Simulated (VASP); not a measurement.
# MnS (F-43m) in VASP: single point with PBE+U

Aim: the single point of MnS with PBE+U.

All numbers are computed with VASP 6.6.1; they aren't measurements. Logs are shortened: lines on timing, memory, paths and dates and some standing lists are left out, and cuts for length are marked.

## (1) The cell of the first run

The structure is cubic, space group F-43m (No. 216). Conventional cell: a = 5.600 Å, b = 5.600 Å, c = 5.600 Å, α = 90.00°, β = 90.00°, γ = 90.00°. Within 3.2 Å of Mn (site symmetry -43m) lie 4 S at 2.42 Å. Within 3.2 Å of S (site symmetry -43m) lie 4 Mn at 2.42 Å.

## (2) Single point, PBE+U, non-collinear spin, typed start, spin-orbit coupling

INCAR

```
PREC = Accurate
ENCUT = 520
EDIFF = 1E-6
ISMEAR = -1
SIGMA = 0.05
LREAL = False
LASPH = True
NELM = 150
ALGO = Normal
ISIF = 2
LWAVE = False
LCHARG = False
LNONCOLLINEAR = True
MAGMOM = 2.471 2.471 2.471 -2.471 -2.471 -2.471 0 0 0 0 0 0
LORBIT = 11
LSORBIT = True
GGA_COMPAT = False
LORBMOM = True
LMAXMIX = 4
LDAU = True
LDAUTYPE = 2
LDAUL = 2 -1
LDAUU = 4 0
LDAUJ = 0 0
LDAUPRINT = 1
GGA = PE
NBANDS = 52
KPAR = 4
```

KPOINTS

```
Automatic mesh
0
Gamma
  6 6 6
```

POSCAR

```
MnS
1.0
    0.0000000000      2.8000000000      2.8000000000
    5.6000000000      0.0000000000      5.6000000000
    5.6000000000      2.8000000000      2.8000000000
Mn S
2 2
Direct
    0.0000000000      0.0000000000      0.0000000000
    0.0000000000      0.5000000000      0.0000000000
    0.2500000000      0.0000000000      0.2500000000
    0.2500000000      0.5000000000      0.2500000000
```

Potentials or basis: VASP PAW PBE potentials, release 64 (Mn_pv, S).

Run with:

```sh
> cat potpaw_PBE.64/Mn_pv/POTCAR potpaw_PBE.64/S/POTCAR > POTCAR
> mpirun -np 4 vasp_ncl > vasp.out
```

OUTCAR:

```text
PREC = Accurate
   ENCUT = 520
   EDIFF = 1E-6
   ISMEAR = -1
   LREAL = False
   LASPH = True
   NELM = 150
   ISIF = 2
   LNONCOLLINEAR = True
   LORBIT = 11
   LSORBIT = True
   GGA = PE

 ion  position               nearest neighbor table
   1  0.000  0.000  0.000-   3 2.42   4 2.42   4 2.42   3 2.42
   2  0.000  0.500  0.000-   4 2.42   3 2.42   3 2.42   4 2.42
   3  0.250  0.000  0.250-   1 2.42   1 2.42   2 2.42   2 2.42
   4  0.250  0.500  0.250-   2 2.42   1 2.42   2 2.42   1 2.42

  LATTYP: Found a simple tetragonal cell.
 ALAT       =     3.9597979746
 C/A-ratio  =     1.4142135624

  Lattice vectors:

 A1 = (   0.0000000000,  -2.8000000000,   2.8000000000)
 A2 = (   0.0000000000,  -2.8000000000,  -2.8000000000)
 A3 = (   5.6000000000,   0.0000000000,   0.0000000000)

Analysis of symmetry for initial positions (statically):
=====================================================================
 Subroutine PRICEL returns following result:

  LATTYP: Found a face centered cubic cell.
 ALAT       =     5.6000000000

  Lattice vectors:

 A1 = (   2.8000000000,  -2.8000000000,   0.0000000000)
 A2 = (   0.0000000000,  -2.8000000000,  -2.8000000000)
 A3 = (   2.8000000000,   0.0000000000,  -2.8000000000)

   2 primitive cells build up your supercell.

 Routine SETGRP: Setting up the symmetry group for a
 simple tetragonal supercell.

 Subroutine GETGRP returns: Found  8 space group operations
 (whereof  8 operations were pure point group operations)
 out of a pool of 16 trial point group operations.

The static configuration has the point symmetry D_2d.

Analysis of symmetry for dynamics (positions and initial velocities):
=====================================================================
 Subroutine PRICEL returns following result:

  LATTYP: Found a face centered cubic cell.
 ALAT       =     5.6000000000

  Lattice vectors:

 A1 = (   2.8000000000,  -2.8000000000,   0.0000000000)
 A2 = (   0.0000000000,  -2.8000000000,  -2.8000000000)
 A3 = (   2.8000000000,   0.0000000000,  -2.8000000000)

   2 primitive cells build up your supercell.

 Routine SETGRP: Setting up the symmetry group for a
 simple tetragonal supercell.

[... 1580 lines left out ...]
      0.00000      0.00000      0.00000        -0.000388     -0.000041     -0.000026
      2.80000      0.00000      2.80000        -0.000388     -0.000026     -0.000041
      1.40000      1.40000      1.40000         0.000388      0.000012      0.000055
      4.20000      1.40000      4.20000         0.000388      0.000055      0.000012
 -----------------------------------------------------------------------------------
    total drift:                               -0.000437     -0.001516     -0.001519

  FREE ENERGIE OF THE ION-ELECTRON SYSTEM (eV)
  ---------------------------------------------------
  free  energy   TOTEN  =       -26.0834293557 eV

  energy  without entropy=      -26.0834293557  energy(sigma->0) =      -26.08342936

 orbital moment (x)

 # of ion     p       d       tot
 ----------------------------------------
  1        -0.000   0.001   0.001
  2         0.000  -0.001  -0.001
  3         0.000   0.000   0.000
  4        -0.000   0.000  -0.000
 ----------------------------------------
           -0.000   0.000   0.000

 orbital moment (y)

 # of ion     p       d       tot
 ----------------------------------------
  1        -0.000   0.001   0.000
  2         0.000  -0.001  -0.000
  3        -0.000   0.000  -0.000
  4         0.000   0.000   0.000
 ----------------------------------------
            0.000   0.000   0.000

 orbital moment (z)

 # of ion     p       d       tot
 ----------------------------------------
  1        -0.000   0.001   0.000
  2         0.000  -0.001  -0.000
  3        -0.000   0.000  -0.000
  4         0.000   0.000   0.000
 ----------------------------------------
           -0.000  -0.000  -0.000

 Spin-Orbit-Coupling matrix elements

 Ion:    1  E_soc:     -0.0268852
 l=   1
     0.0000000    -0.0035907    -0.0035907
    -0.0035907     0.0000000    -0.0035907
    -0.0035907    -0.0035907     0.0000000
 l=   2
     0.0000000    -0.0001682     0.0000000    -0.0001689    -0.0007242
    -0.0001682     0.0000000    -0.0005375    -0.0001682    -0.0001792
     0.0000000    -0.0005375     0.0000000    -0.0005426     0.0000000
    -0.0001689    -0.0001682    -0.0005426     0.0000000    -0.0001817
    -0.0007242    -0.0001792     0.0000000    -0.0001817     0.0000000
 l=   3
     0.0000000     0.0000000     0.0000000     0.0000000     0.0000000     0.0000000     0.0000000
     0.0000000     0.0000000     0.0000000     0.0000000     0.0000000     0.0000000     0.0000000
     0.0000000     0.0000000     0.0000000     0.0000000     0.0000000     0.0000000     0.0000000
     0.0000000     0.0000000     0.0000000     0.0000000     0.0000000     0.0000000     0.0000000
[... 49 lines left out ...]
 l=   2
     0.0000000     0.0000000     0.0000000     0.0000000     0.0000000
     0.0000000     0.0000000     0.0000000     0.0000000     0.0000000
     0.0000000     0.0000000     0.0000000     0.0000000     0.0000000
     0.0000000     0.0000000     0.0000000     0.0000000     0.0000000
     0.0000000     0.0000000     0.0000000     0.0000000     0.0000000
 l=   3
     0.0000000     0.0000000     0.0000000     0.0000000     0.0000000     0.0000000     0.0000000
     0.0000000     0.0000000     0.0000000     0.0000000     0.0000000     0.0000000     0.0000000
     0.0000000     0.0000000     0.0000000     0.0000000     0.0000000     0.0000000     0.0000000
     0.0000000     0.0000000     0.0000000     0.0000000     0.0000000     0.0000000     0.0000000
     0.0000000     0.0000000     0.0000000     0.0000000     0.0000000     0.0000000     0.0000000
     0.0000000     0.0000000     0.0000000     0.0000000     0.0000000     0.0000000     0.0000000
     0.0000000     0.0000000     0.0000000     0.0000000     0.0000000     0.0000000     0.0000000

 total charge

# of ion       s       p       d       tot
------------------------------------------
    1        0.262   6.213   4.894  11.369
    2        0.262   6.213   4.894  11.369
    3        1.311   2.483   0.000   3.794
    4        1.311   2.483   0.000   3.794
--------------------------------------------------
tot          3.147  17.391   9.787  30.325

 magnetization (x)

# of ion       s       p       d       tot
------------------------------------------
    1        0.019   0.026   2.544   2.589
    2       -0.019  -0.026  -2.544  -2.589
    3       -0.000  -0.000   0.000  -0.000
    4        0.000   0.000   0.000   0.000
--------------------------------------------------
tot          0.000   0.000   0.000   0.000

 magnetization (y)

# of ion       s       p       d       tot
------------------------------------------
    1        0.019   0.026   2.544   2.589
    2       -0.019  -0.026  -2.544  -2.589
    3       -0.000   0.000   0.000   0.000
    4       -0.000   0.000   0.000   0.000
--------------------------------------------------
tot         -0.000   0.000  -0.000  -0.000

 magnetization (z)

# of ion       s       p       d       tot
------------------------------------------
    1        0.019   0.026   2.544   2.589
    2       -0.019  -0.026  -2.544  -2.589
    3        0.000  -0.000   0.000  -0.000
    4        0.000  -0.000   0.000  -0.000
--------------------------------------------------
tot          0.000  -0.000   0.000   0.000
```

Run time: 55 min. Hardware: 4 MPI ranks of AMD EPYC 7R43 (Zen 3), shared host; peak memory 1.4 GiB.

Results:

```yaml
Free_energy: -26.0834 eV
Pressure: 3.2 GPa
Net_moment: 0.00 μB per cell
Valence_electrons_inside_the_program's_atomic_spheres: Mn 11.37; S 3.79
```

Moments on the atoms (μB; x, y, z):
```
Mn   2.59  2.59  2.59
Mn  -2.59 -2.59 -2.59
S    0.00  0.00  0.00
S    0.00  0.00  0.00
```

Caveat: the cell stands under pressure.
